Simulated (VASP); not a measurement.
# Ta2Ni (I4/mcm) in VASP: single point with PBEsol+U

Aim: the single point of Ta2Ni with PBEsol+U.

All numbers are computed with VASP 6.6.1; they aren't measurements. Logs are shortened: lines on timing, memory, paths and dates and some standing lists are left out, and cuts for length are marked.

**1. The cell of the first run**

Symmetry: I4/mcm, No. 140, tetragonal system. Conventional cell: a = 6.216 Å, b = 6.216 Å, c = 4.872 Å, α = 90.00°, β = 90.00°, γ = 90.00°. Within 3.5 Å of Ta (site symmetry m2m) lie 4 Ni at 2.64 Å and 11 Ta at 2.78 to 3.31 Å. Within 3.2 Å of Ni (site symmetry 422) lie 2 Ni at 2.44 Å and 8 Ta at 2.64 Å.

**2. Single point, PBEsol+U, collinear spin, ferromagnetic start**

INCAR reads:

```
PREC = Accurate
ENCUT = 590
EDIFF = 1E-6
ISMEAR = -1
SIGMA = 0.1
LREAL = F
LASPH = T
NELM = 200
ALGO = Normal
ISIF = 2
LWAVE = F
LCHARG = F
ISPIN = 2
MAGMOM = 0 0 0 0 2 2
LORBIT = 11
LMAXMIX = 4
LDAU = T
LDAUTYPE = 2
LDAUL = -1 2
LDAUU = 0 5
LDAUJ = 0 0
LDAUPRINT = 1
GGA = PS
NBANDS = 57
GGA_COMPAT = F
```

KPOINTS reads:

```
regular mesh
0
Gamma
  6 6 6
```

POSCAR reads:

```
Ta2Ni
1.0
   -3.1080000000      3.1080000000      2.4360000000
    3.1080000000     -3.1080000000      2.4360000000
    3.1080000000      3.1080000000     -2.4360000000
Ta Ni
4 2
Direct
    0.1580000000      0.6580000000      0.8160000000
    0.6580000000      0.8420000000      0.5000000000
    0.8420000000      0.3420000000      0.1840000000
    0.3420000000      0.1580000000      0.5000000000
    0.7500000000      0.7500000000      0.0000000000
    0.2500000000      0.2500000000      0.0000000000
```

Potentials or basis: VASP PAW PBE potentials, release 64 (Ta_sv_GW, Ni_sv_GW).

Launch:

```sh
$ cat potpaw_PBE.64/Ta_sv_GW/POTCAR potpaw_PBE.64/Ni_sv_GW/POTCAR > POTCAR
$ mpirun -np 1 vasp_std > vasp.out
```

OUTCAR:

```text
PREC = Accurate
   ENCUT = 590
   EDIFF = 1E-6
   ISMEAR = -1
   LREAL = F
   LASPH = T
   NELM = 200
   ISIF = 2
   ISPIN = 2
   LORBIT = 11
   GGA = PS

 ion  position               nearest neighbor table
   1  0.158  0.658  0.816-   5 2.64   6 2.64   5 2.64   6 2.64   3 2.78   3 2.92   3 2.92   2 3.13
                             4 3.13   4 3.13   2 3.13
   2  0.658  0.842  0.500-   6 2.64   5 2.64   5 2.64   6 2.64   4 2.78   4 2.92   4 2.92   1 3.13
                             3 3.13   1 3.13   3 3.13
   3  0.842  0.342  0.184-   5 2.64   6 2.64   5 2.64   6 2.64   1 2.78   1 2.92   1 2.92   4 3.13
                             2 3.13   2 3.13   4 3.13
   4  0.342  0.158  0.500-   5 2.64   6 2.64   6 2.64   5 2.64   2 2.78   2 2.92   2 2.92   1 3.13
                             3 3.13   1 3.13   3 3.13
   5  0.750  0.750  0.000-   6 2.44   6 2.44   1 2.64   2 2.64   3 2.64   4 2.64   2 2.64   4 2.64
                             1 2.64   3 2.64
   6  0.250  0.250  0.000-   5 2.44   5 2.44   1 2.64   3 2.64   4 2.64   3 2.64   4 2.64   1 2.64
                             2 2.64   2 2.64

  LATTYP: Found a body centered tetragonal cell.
 ALAT       =     6.2160000000
 C/A-ratio  =     0.7837837838

  Lattice vectors:

 A1 = (  -3.1080000000,   3.1080000000,   2.4360000000)
 A2 = (   3.1080000000,  -3.1080000000,   2.4360000000)
 A3 = (   3.1080000000,   3.1080000000,  -2.4360000000)

Analysis of symmetry for initial positions (statically):
=====================================================================
 Subroutine PRICEL returns:
 Original cell was already a primitive cell.

 Routine SETGRP: Setting up the symmetry group for a
 body centered tetragonal supercell.

 Subroutine GETGRP returns: Found 16 space group operations
 (whereof  8 operations were pure point group operations)
 out of a pool of 16 trial point group operations.

The static configuration has the point symmetry C_4h.
 The point group associated with its full space group is D_4h.

Analysis of symmetry for dynamics (positions and initial velocities):
=====================================================================
 Subroutine PRICEL returns:
 Original cell was already a primitive cell.

 Routine SETGRP: Setting up the symmetry group for a
 body centered tetragonal supercell.

 Subroutine GETGRP returns: Found 16 space group operations
 (whereof  8 operations were pure point group operations)
 out of a pool of 16 trial point group operations.

The dynamic configuration has the point symmetry C_4h.
 The point group associated with its full space group is D_4h.

Analysis of structural, dynamic, and magnetic symmetry:
=====================================================================
 Subroutine PRICEL returns:
 Original cell was already a primitive cell.

 Routine SETGRP: Setting up the symmetry group for a
 body centered tetragonal supercell.

 Subroutine GETGRP returns: Found 16 space group operations
 (whereof  8 operations were pure point group operations)
 out of a pool of 16 trial point group operations.

The overall configuration has the point symmetry C_4h.
 The point group associated with its full space group is D_4h.
[... 174 lines left out ...]
  o =  0.7778  v =  1.0000  0.0000  0.0000  0.0000  0.0000  0.0000  0.0000  0.0000  0.0000  0.0000      0.0000  0.0000  0.0000  0.0000  0.0000  0.0000  0.0000  0.0000  0.0000  0.0000
  o =  0.7778  v =  0.0000  0.0000  0.0000  0.0000  0.0000  1.0000  0.0000  0.0000  0.0000  0.0000      0.0000  0.0000  0.0000  0.0000  0.0000  0.0000  0.0000  0.0000  0.0000  0.0000
  o =  0.8089  v =  0.0000  0.0000 -0.0000 -0.0000  1.0000  0.0000  0.0000  0.0000  0.0000  0.0000      0.0000  0.0000  0.0000  0.0000  0.0000  0.0000  0.0000  0.0000  0.0000  0.0000
  o =  0.8089  v =  0.0000  0.0000  0.0000  0.0000  0.0000  0.0000 -0.0000 -0.0000 -0.0000 -1.0000      0.0000  0.0000  0.0000  0.0000  0.0000  0.0000  0.0000  0.0000  0.0000  0.0000
  o =  0.8249  v =  0.0000  0.4525  0.0000  0.8918 -0.0000  0.0000  0.0000  0.0000  0.0000  0.0000      0.0000  0.0000  0.0000  0.0000  0.0000  0.0000  0.0000  0.0000  0.0000  0.0000
  o =  0.8249  v =  0.0000 -0.8918 -0.0000  0.4525  0.0000  0.0000  0.0000  0.0000  0.0000  0.0000      0.0000  0.0000  0.0000  0.0000  0.0000  0.0000  0.0000  0.0000  0.0000  0.0000
  o =  0.8249  v =  0.0000  0.0000  0.0000  0.0000  0.0000  0.0000  0.6553  0.0000 -0.7554  0.0000      0.0000  0.0000  0.0000  0.0000  0.0000  0.0000  0.0000  0.0000  0.0000  0.0000
  o =  0.8249  v =  0.0000  0.0000  0.0000  0.0000  0.0000  0.0000 -0.7554 -0.0000 -0.6553  0.0000      0.0000  0.0000  0.0000  0.0000  0.0000  0.0000  0.0000  0.0000  0.0000  0.0000

atom =   6  type =  2  l = 2

 onsite density matrix

spin component  1

  0.7778 -0.0000  0.0000  0.0000  0.0000
 -0.0000  0.8249 -0.0000 -0.0000 -0.0000
  0.0000 -0.0000  0.7170 -0.0000 -0.0000
  0.0000 -0.0000 -0.0000  0.8249  0.0000
  0.0000 -0.0000 -0.0000  0.0000  0.8089

spin component  2

  0.7778 -0.0000  0.0000  0.0000  0.0000
 -0.0000  0.8249 -0.0000 -0.0000 -0.0000
  0.0000 -0.0000  0.7172 -0.0000 -0.0000
  0.0000 -0.0000 -0.0000  0.8249  0.0000
  0.0000 -0.0000 -0.0000  0.0000  0.8089

 occupancies and eigenvectors

  o =  0.7170  v =  0.0000 -0.0000 -1.0000 -0.0000  0.0000  0.0000  0.0000  0.0000  0.0000  0.0000      0.0000  0.0000  0.0000  0.0000  0.0000  0.0000  0.0000  0.0000  0.0000  0.0000
  o =  0.7172  v =  0.0000  0.0000  0.0000  0.0000  0.0000  0.0000  0.0000  1.0000  0.0000 -0.0000      0.0000  0.0000  0.0000  0.0000  0.0000  0.0000  0.0000  0.0000  0.0000  0.0000
  o =  0.7778  v =  1.0000  0.0000  0.0000  0.0000  0.0000  0.0000  0.0000  0.0000  0.0000  0.0000      0.0000  0.0000  0.0000  0.0000  0.0000  0.0000  0.0000  0.0000  0.0000  0.0000
  o =  0.7778  v =  0.0000  0.0000  0.0000  0.0000  0.0000  1.0000  0.0000  0.0000  0.0000  0.0000      0.0000  0.0000  0.0000  0.0000  0.0000  0.0000  0.0000  0.0000  0.0000  0.0000
  o =  0.8089  v =  0.0000 -0.0000  0.0000 -0.0000  1.0000  0.0000  0.0000  0.0000  0.0000  0.0000      0.0000  0.0000  0.0000  0.0000  0.0000  0.0000  0.0000  0.0000  0.0000  0.0000
  o =  0.8089  v =  0.0000  0.0000  0.0000  0.0000  0.0000  0.0000  0.0000 -0.0000  0.0000 -1.0000      0.0000  0.0000  0.0000  0.0000  0.0000  0.0000  0.0000  0.0000  0.0000  0.0000
  o =  0.8249  v =  0.0000  0.3501 -0.0000  0.9367  0.0000  0.0000  0.0000  0.0000  0.0000  0.0000      0.0000  0.0000  0.0000  0.0000  0.0000  0.0000  0.0000  0.0000  0.0000  0.0000
  o =  0.8249  v =  0.0000 -0.9367  0.0000  0.3501 -0.0000  0.0000  0.0000  0.0000  0.0000  0.0000      0.0000  0.0000  0.0000  0.0000  0.0000  0.0000  0.0000  0.0000  0.0000  0.0000
  o =  0.8249  v =  0.0000  0.0000  0.0000  0.0000  0.0000  0.0000 -0.8780  0.0000 -0.4787 -0.0000      0.0000  0.0000  0.0000  0.0000  0.0000  0.0000  0.0000  0.0000  0.0000  0.0000
  o =  0.8249  v =  0.0000  0.0000  0.0000  0.0000  0.0000  0.0000 -0.4787  0.0000  0.8780  0.0000      0.0000  0.0000  0.0000  0.0000  0.0000  0.0000  0.0000  0.0000  0.0000  0.0000

 number of electron      87.9999976 magnetization      -0.0000137

 Free energy of the ion-electron system (eV)
  ---------------------------------------------------
  ext. energy  EPLUGINS =         0.00000000
  ---------------------------------------------------
  free energy    TOTEN  =       -67.58472696 eV

  energy without entropy =      -67.39370141  energy(sigma->0) =      -67.48921419

 E-fermi :   9.9308     XC(G=0): -13.3484

 val. band max:        9.9185479350   @ k =   0.5000   0.5000   0.1667
 cond. band min:       9.9554617043   @ k =  -0.3333   0.3333   0.0000
 fundamental gap:      0.0369137694
 Fermi energy:         9.9308299083

 spin component 1

 k-point     1 :       0.0000    0.0000    0.0000
  band No.  band energies     occupation
      1     -92.2484      1.00000
      2     -92.2330      1.00000
      3     -57.8361      1.00000
      4     -57.7910      1.00000
      5     -57.7404      1.00000
      6     -57.7404      1.00000
[... 2825 lines left out ...]
     55      14.2705      0.00000
     56      14.6346      0.00000

 [... further k-points ...]

 [bands above 56 left out]

------------------------ aborting loop because EDIFF is reached ----------------------------------------

  FORCE on cell =-STRESS in cart. coord.  units (eV):
  Direction    XX          YY          ZZ          XY          YZ          ZX
  --------------------------------------------------------------------------------------
  -------------------------------------------------------------------------------------
  Total       -4.9701932     -4.9701932     -5.5311879      0.0000000     -0.0000000      0.0000000
  in kB      -84.6027645    -84.6027645    -94.1520326      0.0000000     -0.0000000      0.0000000
  external PRESSURE =     -87.7858539 kB  Pullay stress =       0.0000000 kB

 VOLUME and BASIS-vectors are now :
 -----------------------------------------------------------------------------
  energy-cutoff  :      590.00
  volume of cell :       94.12
      direct lattice vectors                 reciprocal lattice vectors
    -3.108000000  3.108000000  2.436000000     0.000000000  0.160875161  0.205254516
     3.108000000 -3.108000000  2.436000000     0.160875161  0.000000000  0.205254516
     3.108000000  3.108000000 -2.436000000     0.160875161  0.160875161  0.000000000

 POSITION                                       TOTAL-FORCE (eV/Angst)
 -----------------------------------------------------------------------------------
      4.09013      0.98213      0.00000         0.111373      0.111373      0.000000
      2.12587      0.98213      2.43600        -0.111373      0.111373      0.000000
     -0.98213      2.12587      2.43600        -0.111373     -0.111373     -0.000000
      0.98213      2.12587      0.00000         0.111373     -0.111373      0.000000
      0.00000      0.00000      3.65400         0.000000     -0.000000     -0.000000
      0.00000      0.00000      1.21800        -0.000000     -0.000000     -0.000000
 -----------------------------------------------------------------------------------
    total drift:                               -0.000000     -0.000000      0.000000

  FREE ENERGIE OF THE ION-ELECTRON SYSTEM (eV)
  ---------------------------------------------------
  free  energy   TOTEN  =       -67.5847269641 eV

  energy  without entropy=      -67.3937014076  energy(sigma->0) =      -67.48921419

 total charge

# of ion       s       p       d       f       tot
--------------------------------------------------
    1        3.577   6.028   2.231   0.032  11.869
    2        3.577   6.028   2.231   0.032  11.869
    3        3.577   6.028   2.231   0.032  11.869
    4        3.577   6.028   2.231   0.032  11.869
    5        2.288   6.395   7.874   0.004  16.562
    6        2.288   6.395   7.874   0.004  16.562
--------------------------------------------------
tot         18.886  36.904  24.674   0.138  80.602

 magnetization (x)

# of ion       s       p       d       f       tot
--------------------------------------------------
    1       -0.000  -0.000   0.000   0.000  -0.000
    2       -0.000  -0.000   0.000   0.000  -0.000
    3       -0.000  -0.000   0.000   0.000  -0.000
    4       -0.000  -0.000   0.000   0.000  -0.000
    5       -0.000   0.000  -0.000  -0.000  -0.000
    6       -0.000   0.000  -0.000  -0.000  -0.000
--------------------------------------------------
tot         -0.001   0.000  -0.000   0.000  -0.001
```

Run time: 11 min. Hardware: 1 thread of Intel Xeon 6975P-C (Granite Rapids), shared host; peak memory 0.5 GiB.

What came out:

```
Free energy                                           : -67.5847 eV
Pressure                                              : -8.8 GPa
Largest force                                         : 0.158 eV/Å
Band gap on the k mesh                                : zero (filled and empty bands overlap)
Net moment                                            : 0.00 μB per cell
Valence electrons inside the program's atomic spheres : Ta 11.87; Ni 16.56
```

Forces on the atoms (eV/Å):
```
Ta   0.111  0.111  0.000
Ta  -0.111  0.111  0.000
Ta  -0.111 -0.111  0.000
Ta   0.111 -0.111  0.000
Ni   0.000  0.000  0.000
Ni   0.000  0.000  0.000
```

Stress tensor (GPa, compression positive):
```
-8.46  0.00  0.00
 0.00 -8.46  0.00
 0.00  0.00 -9.42
```

Eigenvalues of the final occupation matrices:
```tsv
site	spin	trace	eigenvalues
site 5 d	1	3.95	0.72 0.78 0.81 0.82 0.82
site 5 d	2	3.95	0.72 0.78 0.81 0.82 0.82
site 6 d	1	3.95	0.72 0.78 0.81 0.82 0.82
site 6 d	2	3.95	0.72 0.78 0.81 0.82 0.82
```

Caveat: the cell stands under tension; the PAW data sets were made with another functional, which shifts forces and pressure a little; spin-orbit coupling is left out, which moves the levels of the heavy elements; the U is typed as a test and isn't derived for this compound. The state reached can hang on the start; a lower one may exist.
